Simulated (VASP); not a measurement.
# Li3ClO (Pm-3m) in VASP: settings compared

The runs below take Li3ClO through single point, relaxation of cell and atoms, with PBEsol, LDA, PBEsol+D3(BJ).

Program: VASP 6.6.1. These are calculated values, not measurements. Logs are shortened: lines on timing, memory, paths and dates and some standing lists are left out, and cuts for length are marked.

### Step 1. The cell of the first run

It takes space group Pm-3m (No. 221, cubic). Conventional cell: a = 3.840 Å, b = 3.840 Å, c = 3.840 Å, α = 90.00°, β = 90.00°, γ = 90.00°. Li (site symmetry 4/mmm) has 2 O at 1.92 Å within 2.5 Å. Cl (site symmetry m-3m) has 12 Li at 2.71 Å and 8 O at 3.33 Å within 3.6 Å. Within 2.5 Å of O (site symmetry m-3m) lie 6 Li at 1.92 Å.

### Step 2. Single point, PBEsol

File INCAR:

```
  PREC = Accurate
  ENCUT = 520
  EDIFF = 1E-7
  ISMEAR = 0
  SIGMA = 0.01
  LREAL = F
  LASPH = T
  NELM = 60
  ALGO = Normal
  ISIF = 2
  LWAVE = F
  LCHARG = F
  GGA = PS
  NBANDS = 19
```

File KPOINTS:

```
Automatic mesh
0
Gamma
  6 6 6
```

File POSCAR:

```
Li3ClO
1.0
    3.8395279691      0.0000000000      0.0000000000
    0.0000000000      3.8395279691      0.0000000000
    0.0000000000      0.0000000000      3.8395279691
Li Cl O
3 1 1
Direct
    0.0000000000      0.5000000000      0.5000000000
    0.5000000000      0.0000000000      0.5000000000
    0.5000000000      0.5000000000      0.0000000000
    0.0000000000      0.0000000000      0.0000000000
    0.5000000000      0.5000000000      0.5000000000
```

Potentials or basis: VASP PAW PBE potentials, release 64 (Li_sv, Cl, O).

On the command line:

```sh
cat potpaw_PBE.64/Li_sv/POTCAR potpaw_PBE.64/Cl/POTCAR potpaw_PBE.64/O/POTCAR > POTCAR
mpirun -np 1 vasp_std > vasp.out
```

OUTCAR:

```text
PREC = Accurate
   ENCUT = 520
   EDIFF = 1E-7
   ISMEAR = 0
   LREAL = F
   LASPH = T
   NELM = 60
   ISIF = 2
   GGA = PS

 ion  position               nearest neighbor table
   1  0.000  0.500  0.500-   5 1.92   5 1.92
   2  0.500  0.000  0.500-   5 1.92   5 1.92
   3  0.500  0.500  0.000-   5 1.92   5 1.92
   4  0.000  0.000  0.000-
   5  0.500  0.500  0.500-   1 1.92   2 1.92   3 1.92   3 1.92   2 1.92   1 1.92

  LATTYP: Found a simple cubic cell.
 ALAT       =     3.8395279691

  Lattice vectors:

 A1 = (   3.8395279691,   0.0000000000,   0.0000000000)
 A2 = (   0.0000000000,   3.8395279691,   0.0000000000)
 A3 = (   0.0000000000,   0.0000000000,   3.8395279691)

Analysis of symmetry for initial positions (statically):
=====================================================================
 Subroutine PRICEL returns:
 Original cell was already a primitive cell.

 Routine SETGRP: Setting up the symmetry group for a
 simple cubic supercell.

 Subroutine GETGRP returns: Found 48 space group operations
 (whereof 48 operations were pure point group operations)
 out of a pool of 48 trial point group operations.

The static configuration has the point symmetry O_h .

Analysis of symmetry for dynamics (positions and initial velocities):
=====================================================================
 Subroutine PRICEL returns:
 Original cell was already a primitive cell.

 Routine SETGRP: Setting up the symmetry group for a
 simple cubic supercell.

 Subroutine GETGRP returns: Found 48 space group operations
 (whereof 48 operations were pure point group operations)
 out of a pool of 48 trial point group operations.

The dynamic configuration has the point symmetry O_h .

 Subroutine INISYM returns: Found 48 space group operations
 (whereof 48 operations are pure point group operations),
 and found     1 'primitive' translations

----------------------------------------------------------------------------------------

                                     Primitive cell

  volume of cell :      56.6022

  direct lattice vectors                    reciprocal lattice vectors
     3.839527969  0.000000000  0.000000000     0.260448682  0.000000000  0.000000000
     0.000000000  3.839527969  0.000000000     0.000000000  0.260448682  0.000000000
     0.000000000  0.000000000  3.839527969     0.000000000  0.000000000  0.260448682

  length of vectors
     3.839527969  3.839527969  3.839527969     0.260448682  0.260448682  0.260448682

  position of ions in fractional coordinates (direct lattice)
     0.000000000  0.500000000  0.500000000
     0.500000000  0.000000000  0.500000000
     0.500000000  0.500000000  0.000000000
     0.000000000  0.000000000  0.000000000
     0.500000000  0.500000000  0.500000000

  ion indices of the primitive-cell ions
   primitive index   ion index
                 1           1
                 2           2
                 3           3
                 4           4
                 5           5

----------------------------------------------------------------------------------------

 KPOINTS: Automatic mesh

Automatic generation of k-mesh.
 Grid dimensions read from file:
 generate k-points for:    6    6    6

 Generating k-lattice:

  Cartesian coordinates                     Fractional coordinates (reciprocal lattice)
     0.043408114  0.000000000  0.000000000     0.166666667  0.000000000  0.000000000
     0.000000000  0.043408114  0.000000000     0.000000000  0.166666667  0.000000000
     0.000000000  0.000000000  0.043408114     0.000000000  0.000000000  0.166666667

  Length of vectors
     0.043408114  0.043408114  0.043408114

  Shift w.r.t. Gamma in fractional coordinates (k-lattice)
     0.000000000  0.000000000  0.000000000

 Subroutine IBZKPT returns following result:
 ===========================================

 Found     20 irreducible k-points:

 Following reciprocal coordinates:
            Coordinates               Weight
  0.000000  0.000000  0.000000      1.000000
  0.166667  0.000000  0.000000      6.000000
[... 52 lines left out ...]
     18      13.7717      0.00000
     19      14.6387      0.00000

 k-point     7 :       0.5000    0.1667    0.0000
  band No.  band energies     occupation
      1     -40.7252      2.00000
      2     -40.7000      2.00000
      3     -40.6762      2.00000
      4     -12.8719      2.00000
      5     -12.5715      2.00000
      6      -1.8261      2.00000
[... 11 lines left out ...]
     18      13.8767      0.00000
     19      16.2221      0.00000

 k-point     8 :       0.3333    0.3333    0.0000
  band No.  band energies     occupation
      1     -40.7241      2.00000
      2     -40.6930      2.00000
      3     -40.6836      2.00000
      4     -12.9253      2.00000
      5     -12.4936      2.00000
      6      -1.9146      2.00000
[... 168 lines left out ...]
 k-point    16 :       0.5000    0.5000    0.1667
  band No.  band energies     occupation
      1     -40.7001      2.00000
      2     -40.6994      2.00000
      3     -40.6994      2.00000
      4     -12.9458      2.00000
      5     -12.4232      2.00000
      6      -2.0599      2.00000
[... 11 lines left out ...]
     18      16.3165      0.00000
     19      16.6063      0.00000

 k-point    17 :       0.3333    0.3333    0.3333
  band No.  band energies     occupation
      1     -40.7137      2.00000
      2     -40.6925      2.00000
      3     -40.6925      2.00000
      4     -12.9542      2.00000
      5     -12.4141      2.00000
      6      -1.6197      2.00000
[... 11 lines left out ...]
     18      15.7906      0.00000
     19      16.3508      0.00000

 k-point    18 :       0.5000    0.3333    0.3333
  band No.  band energies     occupation
      1     -40.7065      2.00000
      2     -40.6993      2.00000
      3     -40.6924      2.00000
      4     -12.9668      2.00000
      5     -12.3830      2.00000
      6      -1.9273      2.00000
[... 11 lines left out ...]
     18      15.1721      0.00000
     19      16.6928      0.00000

 k-point    19 :       0.5000    0.5000    0.3333
  band No.  band energies     occupation
      1     -40.6994      2.00000
      2     -40.6992      2.00000
      3     -40.6992      2.00000
      4     -12.9864      2.00000
      5     -12.3426      2.00000
      6      -1.8818      2.00000
[... 11 lines left out ...]
     18      14.3556      0.00000
     19      17.1720      0.00000

 k-point    20 :       0.5000    0.5000    0.5000
  band No.  band energies     occupation
      1     -40.6992      2.00000
      2     -40.6992      2.00000
      3     -40.6992      2.00000
      4     -13.0067      2.00000
      5     -12.3011      2.00000
      6      -1.7788      2.00000
[... 11 lines left out ...]
     18      13.1848      0.00000
     19      17.5238      0.00000

------------------------ aborting loop because EDIFF is reached ----------------------------------------

  FORCE on cell =-STRESS in cart. coord.  units (eV):
  Direction    XX          YY          ZZ          XY          YZ          ZX
  --------------------------------------------------------------------------------------
  -------------------------------------------------------------------------------------
  Total        0.0304163      0.0304163      0.0304163      0.0000000      0.0000000     -0.0000000
  in kB        0.8609612      0.8609612      0.8609612      0.0000000      0.0000000     -0.0000000
  external PRESSURE =       0.8609612 kB  Pullay stress =       0.0000000 kB

 VOLUME and BASIS-vectors are now :
 -----------------------------------------------------------------------------
  energy-cutoff  :      520.00
  volume of cell :       56.60
      direct lattice vectors                 reciprocal lattice vectors
     3.839527969  0.000000000  0.000000000     0.260448682  0.000000000  0.000000000
     0.000000000  3.839527969  0.000000000     0.000000000  0.260448682  0.000000000
     0.000000000  0.000000000  3.839527969     0.000000000  0.000000000  0.260448682

 POSITION                                       TOTAL-FORCE (eV/Angst)
 -----------------------------------------------------------------------------------
      0.00000      1.91976      1.91976         0.000000      0.000000      0.000000
      1.91976      0.00000      1.91976         0.000000      0.000000      0.000000
      1.91976      1.91976      0.00000         0.000000      0.000000      0.000000
      0.00000      0.00000      0.00000         0.000000      0.000000      0.000000
      1.91976      1.91976      1.91976         0.000000      0.000000      0.000000
 -----------------------------------------------------------------------------------
    total drift:                                0.000000      0.000000      0.000000

  FREE ENERGIE OF THE ION-ELECTRON SYSTEM (eV)
  ---------------------------------------------------
  free  energy   TOTEN  =       -22.3221736112 eV

  energy  without entropy=      -22.3221736112  energy(sigma->0) =      -22.32217361
```

It took 43 s on 1 thread of AMD EPYC 7R13, shared host; peak memory 0.14 GiB.

What came out:

| Property | Result |
| --- | --- |
| Free energy | -22.3222 eV |
| Band gap on the k mesh | 4.75 eV, direct |

Levels at points of the mesh, in eV from the valence-band top:
```
           k point  band 9  band 10  band 11  band 12  band 13  band 14
(0.00, 0.00, 0.00)   -0.54    -0.54    -0.54     4.95     6.94     6.94
(0.50, 0.00, 0.00)   -1.20    -1.20    -1.04     6.38     6.60     9.00
(0.50, 0.50, 0.00)   -0.98     0.00     0.00     4.75     6.86     7.87
(0.50, 0.50, 0.50)   -0.78    -0.78    -0.78     8.88     8.88     8.88
```

Caveat: the cutoff is under 1.25 times the usual one of these potentials, so pressure, stress and relaxed cells hold a basis-set (Pulay) error; the PAW data sets were made with another functional, which shifts forces and pressure a little.

### Step 3. Relaxation of cell and atoms, LDA

This run uses another cell than the first one, of 11.94 Å³/atom, 1.055 times its volume.

File INCAR:

```
SYSTEM = Li3ClO
ALGO = Normal
EDIFF = 1E-6
EDIFFG = -0.01
ENCUT = 600
IBRION = 2
ISIF = 3
ISMEAR = 0
LASPH = .True.
LCHARG = .False.
LREAL = .False.
LWAVE = .False.
NELM = 80
NSW = 80
PREC = Accurate
SIGMA = 0.01
```

File KPOINTS:

```
k-points
0
Gamma
  6 6 6
  0 0 0
```

Edit POSCAR of step 2 so:

```diff
@@ -2,5 +2,5 @@
 1.0
-    3.8395279691      0.0000000000      0.0000000000
-    0.0000000000      3.8395279691      0.0000000000
-    0.0000000000      0.0000000000      3.8395279691
+    3.9083370000      0.0000000000      0.0000000000
+    0.0000000000      3.9083370000      0.0000000000
+    0.0000000000      0.0000000000      3.9083370000
 Li Cl O
```

Potentials or basis: VASP PAW LDA potentials, release 64 (Li_sv, Cl, O).

On the command line:

```sh
cat potpaw_LDA.64/Li_sv/POTCAR potpaw_LDA.64/Cl/POTCAR potpaw_LDA.64/O/POTCAR > POTCAR
mpirun -np 1 vasp_std > vasp.out
```

It took 91 s on 1 thread of AMD EPYC 7R13, shared host; peak memory 0.13 GiB.

Results (log left out):

| Property | Result |
| --- | --- |
| Free energy | -23.7524 eV |
| Relaxed volume | 10.67 Å³/atom |
| Relaxed cell | a = 3.764 Å, b = 3.764 Å, c = 3.764 Å, α = 90.00°, β = 90.00°, γ = 90.00° |
| Space group after relaxing (to 0.05 Å) | Pm-3m (No. 221) |
| Energy gained by relaxing | 24.6 meV/atom |
| Ionic steps | 4 |
| Pressure after relaxing | 0.0 GPa |
| Band gap on the k mesh | 4.70 eV, direct |

Step by step:
```csv
step,energy change (eV),largest force (eV/Å),pressure (GPa),volume (Å³)
1,0.0000,0.0000,-5.65,59.70
2,-0.0968,0.0000,-2.91,56.13
3,-0.1230,0.0000,-0.21,53.54
4,-0.1231,0.0000,0.00,53.35
```

Final structure:
```cif
data_structure
_symmetry_space_group_name_H-M 'P 1'
_symmetry_Int_Tables_number 1
_cell_length_a 3.7645
_cell_length_b 3.7645
_cell_length_c 3.7645
_cell_angle_alpha 90.000
_cell_angle_beta 90.000
_cell_angle_gamma 90.000
_cell_volume 53.35
loop_
_atom_site_label
_atom_site_type_symbol
_atom_site_fract_x
_atom_site_fract_y
_atom_site_fract_z
_atom_site_occupancy
Li1 Li 0.00000 0.50000 0.50000 1
Li2 Li 0.50000 0.00000 0.50000 1
Li3 Li 0.50000 0.50000 0.00000 1
Cl1 Cl 0.00000 0.00000 0.00000 1
O1 O 0.50000 0.50000 0.50000 1
```

Levels at points of the mesh, in eV from the valence-band top:
```csv
k point,band 7,band 8,band 9,band 10,band 11,band 12,band 13,band 14,band 15
"(0.00, 0.00, 0.00)",-3.28,-3.28,-0.59,-0.59,-0.59,5.34,6.95,6.95,12.29
"(0.50, 0.00, 0.00)",-2.47,-2.47,-1.40,-1.40,-1.12,6.28,6.83,9.05,9.05
"(0.50, 0.50, 0.00)",-4.32,-2.20,-1.15,0.00,0.00,4.70,7.04,7.81,7.81
"(0.50, 0.50, 0.50)",-3.94,-3.94,-0.87,-0.87,-0.87,9.08,9.08,9.12,9.12
```

Caveat: the cutoff is under 1.25 times the usual one of these potentials, so pressure, stress and relaxed cells hold a basis-set (Pulay) error. A k mesh can miss the band edges.

### Step 4. Relaxation of cell and atoms, PBEsol

This run uses another cell than the first one, of 11.94 Å³/atom, 1.055 times its volume.

File INCAR:

```
  PREC = Accurate
  ENCUT = 600
  EDIFF = 1E-6
  ISMEAR = 0
  SIGMA = 0.01
  LREAL = F
  LASPH = T
  NELM = 60
  ALGO = Normal
  ISIF = 3
  LWAVE = F
  LCHARG = F
  GGA = PS
  IBRION = 2
  NSW = 80
  EDIFFG = -0.01
```

File KPOINTS:

```
Automatic mesh
0
Gamma
  6 6 6
```

POSCAR is that of step 3.

Potentials or basis: VASP PAW PBE potentials, release 64 (Li_sv, Cl, O).

On the command line:

```sh
cat potpaw_PBE.64/Li_sv/POTCAR potpaw_PBE.64/Cl/POTCAR potpaw_PBE.64/O/POTCAR > POTCAR
mpirun -np 1 vasp_std > vasp.out
```

Run time: 95 s. Hardware: 1 thread of AMD EPYC 7R13, shared host; peak memory 0.15 GiB.

Results (log left out):

- Free energy: -22.3326 eV
- Relaxed volume: 11.31 Å³/atom
- Relaxed cell: a = 3.838 Å, b = 3.838 Å, c = 3.838 Å, α = 90.00°, β = 90.00°, γ = 90.00°
- Space group after relaxing (to 0.05 Å): Pm-3m (No. 221)
- Energy gained by relaxing: 5.7 meV/atom
- Ionic steps: 4
- Pressure after relaxing: 0.0 GPa
- Band gap on the k mesh: 4.75 eV, direct

The path:
| step | energy change (eV) | largest force (eV/Å) | pressure (GPa) | volume (Å³) |
| --- | --- | --- | --- | --- |
| 1 | 0.0000 | 0.0000 | -2.73 | 59.70 |
| 2 | -0.0222 | 0.0000 | -1.31 | 57.96 |
| 3 | -0.0282 | 0.0000 | -0.17 | 56.72 |
| 4 | -0.0283 | 0.0000 | -0.02 | 56.54 |

Final structure:
```xyz
5
Lattice="3.8381 0.0000 0.0000 0.0000 3.8381 0.0000 0.0000 0.0000 3.8381" Properties=species:S:1:pos:R:3 pbc="T T T"
Li    0.0000    1.9190    1.9190
Li    1.9190    0.0000    1.9190
Li    1.9190    1.9190    0.0000
Cl    0.0000    0.0000    0.0000
O     1.9190    1.9190    1.9190
```

Levels at points of the mesh, in eV from the valence-band top:
| k point | band 9 | band 10 | band 11 | band 12 | band 13 | band 14 |
| --- | --- | --- | --- | --- | --- | --- |
| (0.00, 0.00, 0.00) | -0.54 | -0.54 | -0.54 | 4.95 | 6.94 | 6.94 |
| (0.50, 0.00, 0.00) | -1.20 | -1.20 | -1.04 | 6.38 | 6.61 | 9.01 |
| (0.50, 0.50, 0.00) | -0.98 | 0.00 | 0.00 | 4.75 | 6.86 | 7.88 |
| (0.50, 0.50, 0.50) | -0.78 | -0.78 | -0.78 | 8.89 | 8.89 | 8.89 |

Caveat: the cutoff is under 1.25 times the usual one of these potentials, so pressure, stress and relaxed cells hold a basis-set (Pulay) error; the PAW data sets were made with another functional, which shifts forces and pressure a little. A hybrid or GW would open this gap; PBEsol tends to underestimate it.

### Step 5. Relaxation of cell and atoms, PBEsol+D3(BJ)

This run uses another cell than the first one, of 11.94 Å³/atom, 1.055 times its volume.

File INCAR:

```
SYSTEM = Li3ClO
ALGO = Normal ; EDIFF = 1E-6
EDIFFG = -0.01 ; ENCUT = 600
GGA = PS ; IBRION = 2
ISIF = 3 ; ISMEAR = 0
IVDW = 12 ; LASPH = .True.
LCHARG = .False. ; LREAL = .False.
LWAVE = .False. ; NELM = 60
NSW = 80 ; PREC = Accurate
SIGMA = 0.01
```

File KPOINTS:

```
k-points
0
Gamma
  6 6 6
  0 0 0
```

POSCAR is that of step 4.

On the command line:

```sh
cat potpaw_PBE.64/Li_sv/POTCAR potpaw_PBE.64/Cl/POTCAR potpaw_PBE.64/O/POTCAR > POTCAR
mpirun -np 1 vasp_std > vasp.out
```

Wall time 1.8 min (1 thread of AMD EPYC 7R13, shared host); peak memory 0.16 GiB.

The run converged. Its results:

- Free energy: -23.3616 eV
- Relaxed volume: 10.74 Å³/atom
- Relaxed cell: a = 3.773 Å, b = 3.773 Å, c = 3.773 Å, α = 90.00°, β = 90.00°, γ = 90.00°
- Space group after relaxing (to 0.05 Å): Pm-3m (No. 221)
- Energy gained by relaxing: 21.8 meV/atom
- Ionic steps: 4
- Pressure after relaxing: 0.0 GPa
- Band gap on the k mesh: 4.79 eV, direct
- Dispersion energy per atom: -0.211 eV

The path:
| step | energy change (eV) | largest force (eV/Å) | pressure (GPa) | volume (Å³) |
| --- | --- | --- | --- | --- |
| 1 | 0.0000 | 0.0000 | -5.32 | 59.70 |
| 2 | -0.0859 | 0.0000 | -2.71 | 56.34 |
| 3 | -0.1089 | 0.0000 | -0.31 | 53.98 |
| 4 | -0.1092 | 0.0000 | 0.01 | 53.69 |

Final structure:
```yaml
crystal:
  lattice:
    - [3.77251, 0.00000, 0.00000]
    - [0.00000, 3.77251, 0.00000]
    - [0.00000, 0.00000, 3.77251]
  atoms:
    - { symbol: Li, position: [0.00000, 0.50000, 0.50000] }
    - { symbol: Li, position: [0.50000, 0.00000, 0.50000] }
    - { symbol: Li, position: [0.50000, 0.50000, 0.00000] }
    - { symbol: Cl, position: [0.00000, 0.00000, 0.00000] }
    - { symbol: O, position: [0.50000, 0.50000, 0.50000] }
```

Levels at points of the mesh, in eV from the valence-band top:
| k point | band 7 | band 8 | band 9 | band 10 | band 11 | band 12 | band 13 | band 14 | band 15 |
| --- | --- | --- | --- | --- | --- | --- | --- | --- | --- |
| (0.00, 0.00, 0.00) | -3.29 | -3.29 | -0.58 | -0.58 | -0.58 | 5.30 | 6.95 | 6.95 | 12.39 |
| (0.50, 0.00, 0.00) | -2.53 | -2.53 | -1.33 | -1.33 | -1.09 | 6.34 | 6.86 | 9.12 | 9.12 |
| (0.50, 0.50, 0.00) | -4.34 | -2.27 | -1.09 | 0.00 | 0.00 | 4.79 | 7.04 | 7.90 | 7.90 |
| (0.50, 0.50, 0.50) | -3.97 | -3.97 | -0.85 | -0.85 | -0.85 | 9.09 | 9.09 | 9.09 | 9.20 |

Caveat: the cutoff is under 1.25 times the usual one of these potentials, so pressure, stress and relaxed cells hold a basis-set (Pulay) error; the PAW data sets were made with another functional, which shifts forces and pressure a little.

### Step 6. Summary

```tsv
task	level	potentials or basis	cell	cutoff (eV)	gap on the mesh (eV)	pressure (GPa)	relaxed volume (Å³/atom)
single point	PBEsol	VASP PAW PBE potentials, release 64 (Li_sv, Cl, O)	a = 3.840 Å, 5 atoms	520	4.75	-	-
relaxation of cell and atoms	LDA	VASP PAW LDA potentials, release 64 (Li_sv, Cl, O)	relaxed from a = 3.908 Å, 5 atoms	600	4.70	0.0	10.67
relaxation of cell and atoms	PBEsol	VASP PAW PBE potentials, release 64 (Li_sv, Cl, O)	relaxed from a = 3.908 Å, 5 atoms	600	4.75	0.0	11.31
relaxation of cell and atoms	PBEsol+D3(BJ)	VASP PAW PBE potentials, release 64 (Li_sv, Cl, O)	relaxed from a = 3.908 Å, 5 atoms	600	4.79	0.0	10.74
```

Alike in all rows: no spin polarisation; k mesh 6 × 6 × 6; smearing gaussian 0.01 eV.

Caveats: the cutoff is under 1.25 times the usual one of these potentials, so pressure, stress and relaxed cells hold a basis-set (Pulay) error; the PAW data sets were made with another functional, which shifts forces and pressure a little (some runs).

Total energies depend on the potentials used, so only differences within one code and one set of settings carry meaning.
